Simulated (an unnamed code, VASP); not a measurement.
# Te2Pd (Merenskyite): VASP beside the unnamed code

Aim: how closely do two programs agree when they are given the same cell, functional and k mesh? The cell is taken from a series of runs on this material, whose earlier steps may have relaxed, scaled, displaced or heated it; both programs get it as it stands.

Method: plane waves, with VASP 6.6.1 beside it; PBEsol, in the unnamed code.

## Step 1: Starting point

The structure is trigonal, space group P-3m1 (No. 164). The conventional cell has a = 4.038 Å, b = 4.038 Å, c = 5.074 Å, α = 90.00°, β = 90.00°, γ = 120.00°. Te has 3 Pd at 2.70 Å nearest. Nearest to Pd lie 6 Te at 2.70 Å. Farther neighbours and most contacts between anions are not listed.

Coordinates:

```cif
data_structure
_symmetry_space_group_name_H-M 'P-3m1'
_symmetry_Int_Tables_number 164
_cell_length_a 4.0385
_cell_length_b 4.0385
_cell_length_c 5.0743
_cell_angle_alpha 90.000
_cell_angle_beta 90.000
_cell_angle_gamma 120.000
_cell_volume 71.67
loop_
_atom_site_label
_atom_site_type_symbol
_atom_site_symmetry_multiplicity
_atom_site_Wyckoff_symbol
_atom_site_fract_x
_atom_site_fract_y
_atom_site_fract_z
_atom_site_occupancy
Te1 Te 2 d 0.33333 0.66667 0.26714 1
Pd1 Pd 1 a 0.00000 0.00000 0.00000 1
```

## Step 2: unnamed code: relaxation of cell and atoms, PBEsol

The unnamed code runs on its PAW soft_1 files.

The relaxed volume is the usual yardstick between codes: in a stiff, nearly cubic crystal its relative difference is about their pressure difference at one cell divided by the bulk modulus.

input.yaml

```yaml
crystal:
  lattice:
    - [4.0384519408, 0.0, 0.0]
    - [-2.0192259704, 3.4974019727, 0.0]
    - [0.0, 0.0, 5.0743131589]
  atoms:
    - { symbol: Te, position: [0.3333333333, 0.6666666667, 0.2671408783] }
    - { symbol: Te, position: [0.6666666667, 0.3333333333, 0.7328591217] }
    - { symbol: Pd, position: [0.0, 0.0, 0.0] }
kpoints:
  mp_grid: { grid: [16, 16, 10] }
hamiltonian:
  xc: pbesol
  pseudopotentials: { kind: paw, paw: { folder: soft_1 }, xc_functional: pbe }
scf:
  occupations: { method: methfessel_paxton, width: 0.2 }
output:
  forces: true
  stress: true
  eigenvalues: true
relax:
  adjacent_minimum: "off"
  f_tol: 0.001
  max_steps: 60
  cell: { stress_tol: 0.01 }
```

The run is started by

```
$ dft run input.yaml --threads 4 --pin off --max-ram 8192MiB --backend cpu --events-out ev --progress --plain --runs-dir out
```

Numbers of over 12 decimals in the logs are rounded to 6 here.

The program printed:

```text
Engine: dft, x86_64-unknown-linux-gnu
Pseudopotentials: kind: paw
Pseudopotential: Te, paw, valence charge 16, recommended cutoff 420 eV (normal), soft_1/Te.paw
Pseudopotential: Pd, paw, valence charge 18, recommended cutoff 420 eV (normal), soft_1/Pd.paw
Functional definition: PBEsol
  exchange = pbesol_x
  correlation = pbesol_c
Crystal: 3 atoms, lattice volume = 71.670 Å³
Basis set: ecut = 420 eV, 1397 PW (Γ), exchange–correlation on 54×54×72 points (8 copies of the dense FFT grid, shifted against one another)
Bands: 30, of which v1, the nominal top of the filled ones, is band 25 counted from 1 (24 counted from 0)
Symmetry: 12 space group operations
Space group: P-3m1 (ITA 164), of the structure as read, at distance tolerance 4.2e-5 Å
k-points: 264 of 2560
Non-local potential: Te, projectors of the file, l = 0: 2, l = 1: 2, l = 2: 2, l = 3: 1
Non-local potential: Pd, projectors of the file, l = 0: 2, l = 1: 2, l = 2: 2, l = 3: 1
PAW form: soft (Blöchl's): semilocal exchange-correlation on the pseudo side does not see the compensation charge
PAW frozen core: Te, regenerated for the run's functional, and the local potential with it (the file was generated under x = pbe(κ = 0.804, μ = 0.219515), c = pbe(β = 0.066725))
PAW frozen core: Pd, regenerated for the run's functional, and the local potential with it (the file was generated under x = pbe(κ = 0.804, μ = 0.219515), c = pbe(β = 0.066725))
PAW one-centre angular grid: Te, 590 points (default); XC on 64 Gauss nodes
PAW one-centre angular grid: Pd, 590 points (default); XC on 64 Gauss nodes
Initial density: superposition of atomic densities (chi_scale 0.1, normalization cell, long waves kept (reshape's long-wave potential 0.00 eV rms))
Initial wavefunctions: pseudopotential atomic-orbital guess
Functional: x = pbesol(κ = 0.804, μ = 0.123457), c = pbesol(β = 0.046)
SCF iter   1: F=—  HF=-20715.277016 eV  |F-HF|=—  |Δ(HF+E_count)|=         —  Δρ=1.70e-1  dr2=3.25e1  ethr=3.10e-3  ⟨swp⟩=7.4  Hψ=36378  notcnv=0
preconditioner: auto → Kerker (q_TF=auto, 2.569 Å⁻¹)  [metal: Δε(μ)=0.035 eV  Ē_g=8.454 eV  σ=0.200 eV  W_gap=0.15  n_scr=22 (ndim 8)  ℏωp=20.6 eV  f_vac=0.005  D(μ)=0.20/eV (n_scr^D=0)]
SCF iter   2: F=—  HF=-20711.863624 eV  |F-HF|=—  |Δ(HF+E_count)|=    3.41e0  S|Δr|=    0.00e0  Δρ=6.83e-2  dr2=6.26e0  ethr=3.10e-3  ⟨swp⟩=3.0  Hψ=18690  notcnv=0  defer=45
SCF iter   3: F=—  HF=-20711.059488 eV  |F-HF|=—  |Δ(HF+E_count)|=   8.04e-1  S|Δr|=    0.00e0  Δρ=1.39e-2  dr2=2.63e-1  ethr=3.10e-3  ⟨swp⟩=2.3  Hψ=12945  notcnv=0  defer=55
SCF iter   4: F=—  HF=-20711.009081 eV  |F-HF|=—  |Δ(HF+E_count)|=   5.04e-2  S|Δr|=    0.00e0  Δρ=2.42e-3  dr2=1.11e-2  ethr=5.26e-4  ⟨swp⟩=1.6  Hψ=11132  notcnv=0  defer=55
[...]
eigensolver tolerance schedule: the retry pair's looser diagonalisation over-reported the residual by 138768.13 of it (diagonalisation noise at an unbounded share of the residual, at the tolerance the schedule requests for it); recorded, not acted on — ethr = c·dr2/N_el stays at c = 1.0e-1
SCF iter   2: F=—  HF=-20711.007802 eV  |F-HF|=—  |Δ(HF+E_count)|=   5.98e-6  S|Δr|=    0.00e0  Δρ=1.03e-6  dr2=1.96e-10  ethr=1.00e-12  ⟨swp⟩=4.1  Hψ=24452  notcnv=0
SCF iter   3: F=—  HF=-20711.007802 eV  |F-HF|=—  |Δ(HF+E_count)|=  3.64e-11  S|Δr|=    0.00e0  Δρ=4.41e-7  dr2=2.93e-11  ethr=1.00e-12  ⟨swp⟩=2.1  Hψ=13495  notcnv=0
SCF iter   4: F=—  HF=-20711.007802 eV  |F-HF|=—  |Δ(HF+E_count)|=  3.64e-11  S|Δr|=    0.00e0  Δρ=7.68e-8  dr2=1.79e-12  ethr=1.00e-12  ⟨swp⟩=1.0  Hψ=7920  notcnv=0
SCF iter   5: F=-20711.007802 eV  HF=-20711.007802 eV  |F-HF|=7.28e-12  |Δ(HF+E_count)|=    0.00e0  S|Δr|=    0.00e0  Δρ=2.77e-8  dr2=3.90e-13  ethr=1.00e-12  ⟨swp⟩=6.9  Hψ=37775  notcnv=0
SCF 6 converged in 5 iterations: F = -20711.007802 eV  dr2 = 3.90e-13
relax step   6: F+E_penalty+E_count = -20711.00780184 eV  Δ(F+E_penalty+E_count) = +1.485e-5 eV  max|allowed force component| = 7.388e-5 eV/Å  Δτ_max = 0.0000 Å  P = +0.001 GPa  Ω = 71.619 Å³  stress off target by 4.69e-3 GPa  SCF on the basis re-selected at this cell (its energy is not comparable with the rows above)  (5 SCF iters)
basis re-selected at this cell: Δ(F+E_penalty+E_count) = +1.485e-5 eV, ΔP = +0.000 GPa vs the last step (what re-selecting the basis moved, of the pressure what is left beyond the Pulay correction that the steps carried, after the strain that the cell walked since its last selection, with what the two solves' SCF thresholds leave and, on support functions, any second-order correction that the steps lacked; it is no m [...]
SCF converged after 5 iterations
Stability not checked: this state was not tested for a lower state beside it, because cold or Methfessel-Paxton smearing, or corrected tetrahedra, fill the levels in a way that the test cannot read (fill_not_monotonic; see scf.lower_state_search)
Free energy (F): -20711.007802 eV
Harris-Foulkes:  -20711.007802 eV  (|F-HF|=7.28e-12)
Internal energy: -20711.007774 eV  (E = F + TS)
E sigma→0 (E₀):  -20711.007795 eV
Entropy (-TS):   -0.000028 eV (-0.009 meV/atom)
Fermi energy:    13.060604 eV
--- Per-component energies (eV) ---
  E_band       = -676.645737
  E_kinetic    = 794.955070
  E_local      = -5473.338228  (includes V_loc(G=0)·N_el)
  E_nonlocal   = 507.031682
  E_hartree    = 2545.330426
  E_xc         = -382.713962
  E_vxc        = -381.149139  (∫ρ·V_xc dr)
  E_paw        = -12929.977980  (= ΣΔE_a)
  E_vpaw       = -1214.806324  (= ΣTr[D̂ρ^β])
  E_aug_tail   = 0.000379  (compensation charges beyond the density's cutoff)
  E_ewald      = -5773.347308
  E_core_change = 1.052148  (= ΣΔE_core)
  E_smearing   = -0.000028  (= −TS)
  E_closure    = -0.000000  (closes the sum)
  Σ components = -20711.007802   (vs F -20711.007802, Δ=0.00e0)
--- Forces (eV/Å), atoms counted from 1 ---
  atom   1  Te    -0.00000000     0.00000000    -0.00007388
  atom   2  Te     0.00000000     0.00000000     0.00007388
  atom   3  Pd    -0.00000000    -0.00000000     0.00000000
  max |Σ_I F_I| component: 5.26e-30 eV/Å
--- Stress (GPa, compression-positive) ---
        0.004382       0.000000      -0.000000
       -0.000000       0.004382       0.000000
        0.000000       0.000000      -0.004691
  P = ⅓ Tr σ = 0.0014 GPa (0.014 kbar)
--- Band table (eV; the first three rows and the last of 264) ---
  k-point 0: bands = [... 21 lower, 10.7010, 12.9764, 12.9764, 13.6498, 13.6498, 14.9797, 15.9932, 18.2004, ... 1 higher]
  k-point 1: bands = [... 21 lower, 10.7131, 12.8083, 12.8083, 13.8474, 13.8474, 14.7236, 16.0636, 18.3896, ... 1 higher]
  k-point 2: bands = [... 21 lower, 10.7523, 12.5276, 12.5276, 14.0839, 14.2136, 14.2136, 16.3341, 18.7712, ... 1 higher]
  k-point 263: bands = [... 21 lower, 9.5271, 9.8647, 10.4119, 10.5122, 15.6506, 15.6556, 19.9584, 20.1103, ... 1 higher]
--- Relaxed structure (5 steps of the walk, 3 accepted, 1 SCFs on fresh bases) ---
  F+E_penalty+E_count = -20711.00780184 eV   max|allowed force component| = 7.388e-5 eV/Å   (the final SCF, on the basis selected at the relaxed cell)
  cell:  # Å, volume = 71.6191 Å³
    - [4.039086, 0.0, 0.0]
    - [-2.019543, 3.497951, 0]
    - [0.0, 0, 5.069112]
  atoms:
    - { symbol: Te, position: [0.333333, 0.666667, 0.267357] }
    - { symbol: Te, position: [0.666667, 0.333333, 0.732643] }
    - { symbol: Pd, position: [0, 0, 0] }
```

Elapsed: 88 s, on 4 threads of AMD EPYC (Zen 3), shared host; peak memory 0.73 GiB.

## Step 3: VASP: relaxation of cell and atoms, PBEsol

The same cell, functional, mesh and smearing now go to VASP, with its own data sets.

Lines of VASP's logs that name or quote its potential files are left out.

INCAR

```
SYSTEM = Te2Pd
PREC = Accurate
ENCUT = 500
EDIFF = 1E-07
NELM = 120
ISMEAR = 1
SIGMA = 0.2
LREAL = .FALSE.
ALGO = Normal
GGA = PS
NBANDS = 17
LASPH = .TRUE.
LORBIT = 11
LWAVE = .FALSE.
LCHARG = .FALSE.
ISIF = 3
IBRION = 2
NSW = 80
EDIFFG = -0.005
GGA_COMPAT = .FALSE.
NELMIN = 4
KPAR = 2
```

POSCAR

```
Te2Pd
1.0
    4.0384520000      0.0000000000      0.0000000000
   -2.0192260000      3.4974020000      0.0000000000
    0.0000000000      0.0000000000      5.0743130000
Te Pd
2 1
Direct
    0.3333333333      0.6666666667      0.2671407932
    0.6666666667      0.3333333333      0.7328592068
    0.0000000000      0.0000000000      0.0000000000
```

KPOINTS

```
Automatic mesh
0
Gamma
16 16 10
0 0 0
```

Potentials, in the order of the species: Te and Pd (PBE family, release 64).

The run is started by

```
$ mpirun -np 2 vasp_std
```

The program printed:

```text
[banner, memory and clock lines left out]
running    2 mpi-ranks, on    1 nodes
 distrk:  each k-point on    1 cores,    2 groups
 distr:  one band on    1 cores,    1 groups

 POSCAR found type information on POSCAR TePd
 POSCAR found :  2 types and       3 ions
|                                                                             |
|               ----> ADVICE to this user running VASP <----                  |
|                                                                             |
|     You enforced a specific xc type in the INCAR file but a different       |
|     [... a line on the potential file left out ...]
|     I HOPE YOU KNOW WHAT YOU ARE DOING!                                     |
|                                                                             |

 LDA part: xc-table for (Slater+PW92), standard interpolation
 POSCAR, INCAR and KPOINTS ok, starting setup
 FFT: planning ... GRIDC
 FFT: planning ... GRID_SOFT
 FFT: planning ... GRID
 WAVECAR not read
 entering main loop
       N       E                     dE             d eps       ncg     rms          rms(c)
DAV:   1     0.103861635386E+03    0.10386E+03   -0.90482E+03  8976   0.107E+03
DAV:   2    -0.100297660011E+02   -0.11389E+03   -0.11070E+03 10957   0.207E+02
DAV:   3    -0.143723828005E+02   -0.43426E+01   -0.43056E+01 10823   0.415E+01
DAV:   4    -0.144308125270E+02   -0.58430E-01   -0.58391E-01 11709   0.507E+00
DAV:   5    -0.144320811457E+02   -0.12686E-02   -0.12686E-02 11411   0.675E-01    0.121E+01
DAV:   6    -0.142656709788E+02    0.16641E+00   -0.18618E+00  9405   0.135E+01    0.763E+00
DAV:   7    -0.141681287409E+02    0.97542E-01   -0.68270E-01  9232   0.964E+00    0.383E+00
DAV:   8    -0.141287145259E+02    0.39414E-01   -0.13594E-01  9899   0.359E+00    0.917E-01
DAV:   9    -0.141282213272E+02    0.49320E-03   -0.56859E-03 10426   0.567E-01    0.554E-01
DAV:  10    -0.141279268098E+02    0.29452E-03   -0.16726E-03  9685   0.272E-01    0.914E-02
DAV:  11    -0.141278900782E+02    0.36732E-04   -0.24830E-04  9751   0.106E-01    0.296E-02
DAV:  12    -0.141278902082E+02   -0.13004E-06   -0.15495E-05 11678   0.272E-02    0.192E-02
DAV:  13    -0.141278898518E+02    0.35640E-06   -0.42553E-06 10097   0.162E-02    0.849E-03
DAV:  14    -0.141278894876E+02    0.36421E-06   -0.10891E-06  9534   0.106E-02    0.307E-03
DAV:  15    -0.141278894693E+02    0.18269E-07   -0.70534E-08  4919   0.194E-03
   1 F= -.14127889E+02 E0= -.14127886E+02  d E =-.141279E+02
[...]
2 F= -.14127914E+02 E0= -.14127912E+02  d E =-.240942E-04
[...]
3 F= -.14127914E+02 E0= -.14127913E+02  d E =-.247952E-04
[...]
4 F= -.14127930E+02 E0= -.14127931E+02  d E =-.157022E-04
 trial-energy change:   -0.000016  1 .order   -0.000017   -0.000020   -0.000013
 step:   1.4121(harm=  1.4121)  dis= 0.00165  next Energy=   -14.127943 (dE=-0.292E-04)
 bond charge predicted
       N       E                     dE             d eps       ncg     rms          rms(c)
DAV:   1    -0.141279605496E+02   -0.30568E-04   -0.29579E-03  9551   0.349E-01    0.413E-02
DAV:   2    -0.141279488915E+02    0.11658E-04   -0.13680E-04  9541   0.109E-01    0.222E-02
DAV:   3    -0.141279432631E+02    0.56284E-05   -0.18351E-05 11218   0.478E-02    0.100E-02
DAV:   4    -0.141279408705E+02    0.23926E-05   -0.65013E-06  9805   0.196E-02    0.656E-03
DAV:   5    -0.141279408426E+02    0.27873E-07   -0.42819E-07  9703   0.455E-03
   5 F= -.14127941E+02 E0= -.14127945E+02  d E =-.265781E-04
 curvature:  -1.42 expect dE=-0.676E-06 dE for cont linesearch -0.384E-08
 trial: gam=-0.06258 g(F)=  0.760E-07 g(S)=  0.398E-06 ort = 0.474E-06 (trialstep = 0.673E+00)
 search vector abs. value=  0.742E-06
 reached required accuracy - stopping structural energy minimisation
```

OUTCAR, selected parts (step 3):

```text
ion  position               nearest neighbor table
   1  0.333  0.667  0.267-   3 2.70   3 2.70   3 2.70   2 3.32   2 3.32   2 3.32   2 3.58   2 3.58
                             2 3.58
   2  0.667  0.333  0.733-   3 2.70   3 2.70   3 2.70   1 3.32   1 3.32   1 3.32   1 3.58   1 3.58
                             1 3.58
   3  0.000  0.000  0.000-   1 2.70   2 2.70   2 2.70   1 2.70   2 2.70   1 2.70

  LATTYP: Found a hexagonal cell.
 ALAT       =     4.0384520000
 C/A-ratio  =     1.2564995201

 Subroutine GETGRP returns: Found 12 space group operations
 (whereof 12 operations were pure point group operations)

The static configuration has the point symmetry D_3d.

 Found    264 irreducible k-points:

   k-points           NKPTS =    264   k-points in BZ     NKDIM =    264   number of bands    NBANDS=     17

   dimension x,y,z NGX =    30 NGY =   30 NGZ =   40
   dimension x,y,z NGXF=    60 NGYF=   60 NGZF=   80

   ENCUT  =  500.0 eV  36.75 Ry    6.06 a.u.   7.36  7.36  9.25*2*pi/ulx,y,z

   NELECT =      22.0000    total number of electrons

 k-points in reciprocal lattice and weights: Automatic mesh
   0.00000000  0.00000000  0.00000000       0.000
   0.06250000  0.00000000  0.00000000       0.002
   0.12500000  0.00000000  0.00000000       0.002
   0.18750000 -0.00000000  0.00000000       0.002
   0.25000000  0.00000000  0.00000000       0.002
   0.31250000 -0.00000000  0.00000000       0.002
   0.37500000 -0.00000000  0.00000000       0.002
   0.43750000  0.00000000  0.00000000       0.002
   0.50000000  0.00000000  0.00000000       0.001
[...]
0.37500000  0.25000000  0.50000000       0.002
   0.31250000  0.31250000  0.50000000       0.002

 average (electrostatic) potential at core
       1 -86.3884       2 -86.3884       3 -72.7837

 E-fermi :   8.3931

 k-point     1 :       0.0000    0.0000    0.0000
  band No.  band energies     occupation
    ...
      6       4.9682      2.00000
      7       4.9682      2.00000
      8       6.0332      2.00000
      9       8.3106      1.63707
     10       8.3106      1.63707
     11       8.9802     -0.00027
     12       8.9802     -0.00027
     13      10.3238     -0.00000
     14      11.3072     -0.00000
     15      13.5330      0.00000
    ...

 k-point     2 :       0.0625    0.0000    0.0000
  band No.  band energies     occupation
    ...
      6       4.9423      2.00000
      7       4.9530      2.00000
      8       6.0093      2.00000
      9       7.8518      2.00088
     10       8.0364      2.03012
     11       8.8945     -0.00225
     12       9.2346     -0.00000
     13      10.4680     -0.00000
     14      11.5388     -0.00000
     15      13.7684      0.00000
    ...

 k-point     3 :       0.1250    0.0000    0.0000
  band No.  band energies     occupation
    ...
      6       4.8547      2.00000
      7       4.9115      2.00000
      8       5.9220      2.00000
      9       7.0642      2.00000
     10       7.5749      2.00000
     11       8.5549      0.01548
     12       9.6349     -0.00000
     13      10.5232     -0.00000
     14      12.1406     -0.00000
     15      13.9456      0.00000
    ...

  Total        0.0019567      0.0019567      0.0041373      0.0000000      0.0000000      0.0000000
  in kB        0.0438066      0.0438066      0.0926241      0.0000000      0.0000000      0.0000000
  external PRESSURE =       0.0600791 kB  Pullay stress =       0.0000000 kB

  energy-cutoff  :      500.00
  volume of cell :       71.57
      direct lattice vectors                 reciprocal lattice vectors
     4.038654955  0.000000000  0.000000000     0.247607189  0.142956078  0.000000000
    -2.019327478  3.497577765  0.000000000    -0.000000000  0.285912156  0.000000000
    -0.000000000 -0.000000000  5.066408223     0.000000000 -0.000000000  0.197378489

 POSITION                                       TOTAL-FORCE (eV/Angst)
 -----------------------------------------------------------------------------------
     -0.00000      2.33172      1.35568        -0.000000     -0.000000      0.000888
      2.01933      1.16586      3.71073         0.000000      0.000000     -0.000888
     -0.00000     -0.00000      0.00000         0.000000     -0.000000     -0.000000
 -----------------------------------------------------------------------------------
    total drift:                               -0.000000     -0.000000     -0.000000

  FREE ENERGIE OF THE ION-ELECTRON SYSTEM (eV)
  ---------------------------------------------------
  free  energy   TOTEN  =       -14.1279408426 eV

  energy  without entropy=      -14.1279530834  energy(sigma->0) =      -14.12794492

 reached required accuracy - stopping structural energy minimisation

 total charge
# of ion       s       p       d       tot
------------------------------------------
    1        1.406   1.841   0.064   3.311
    2        1.406   1.841   0.064   3.311
    3        0.477   0.568   8.528   9.572
--------------------------------------------------
tot          3.288   4.250   8.656  16.194

[... 3 further parts left out ...]
```

CONTCAR:

```
Te2Pd
   1.00000000000000
     4.0386549553924116    0.0000000000000000    0.0000000000000000
    -2.0193274776962058    3.4975777645220680    0.0000000000000000
    -0.0000000000000000   -0.0000000000000000    5.0664082225536413
  Te              Pd
     2     1
Direct
     0.3333333332999970    0.6666666667000030    0.2675818898629151
     0.6666666667000030    0.3333333332999970    0.7324181101370849
     0.0000000000000000    0.0000000000000000    0.0000000000000000
```

The run keeps the 12 symmetry operations of its start, so it cannot find a distortion of lower symmetry.

## Step 4: Comparison

Known differences besides the potentials themselves: the data sets hold 50 valence electrons in the unnamed code (on its PAW soft_1 files) and 22 in VASP; the cutoff is 420 eV in the unnamed code and 500 eV in VASP; the unnamed code makes its cores anew for this functional, VASP keeps those of its PBE data sets; the unnamed code adds a Pulay correction to the stress that steers its cell, VASP none. Total energies have different zeros and are not compared.

Both answers:

| quantity | unnamed code | VASP | difference |
| --- | --- | --- | --- |
| volume (Å³) | 71.62 | 71.57 | +0.07 % |
| edge a after relaxation, in the typed setting (Å) | 4.039 | 4.039 | +0.01 % |
| edge c after relaxation, in the typed setting (Å) | 5.069 | 5.066 | +0.05 % |

## Step 5: What came out

```
difference in volume (relaxation of cell and atoms, PBEsol) : 0.075 %
```

**Reading.** The difference in volume is 0.075 % (relaxation of cell and atoms, PBEsol), within the 1.2 % picked in this series as the mark of a large difference, as far as the stopping tolerances let one tell. The data sets hold unlike numbers of valence electrons (50 in the unnamed code and 22 in VASP), so part of the differences may come from the potentials. How closely two codes agree says nothing of how well the functional describes the real material.

[Lines on the potential files, build, host, timing and source positions are cut from VASP's logs without a mark.]

[Logs are printed without paths, hosts, clocks, repeated set-up lines and the standing remarks that a program may print on its own settings, such as how far it seeks lower states.]

[Hosts, paths, dates, database ids (printed as entryN), source tags and the programs' standing remarks are cut or masked in the printed files.]

[VASP runs that did not converge can be left out without a line of their own.]
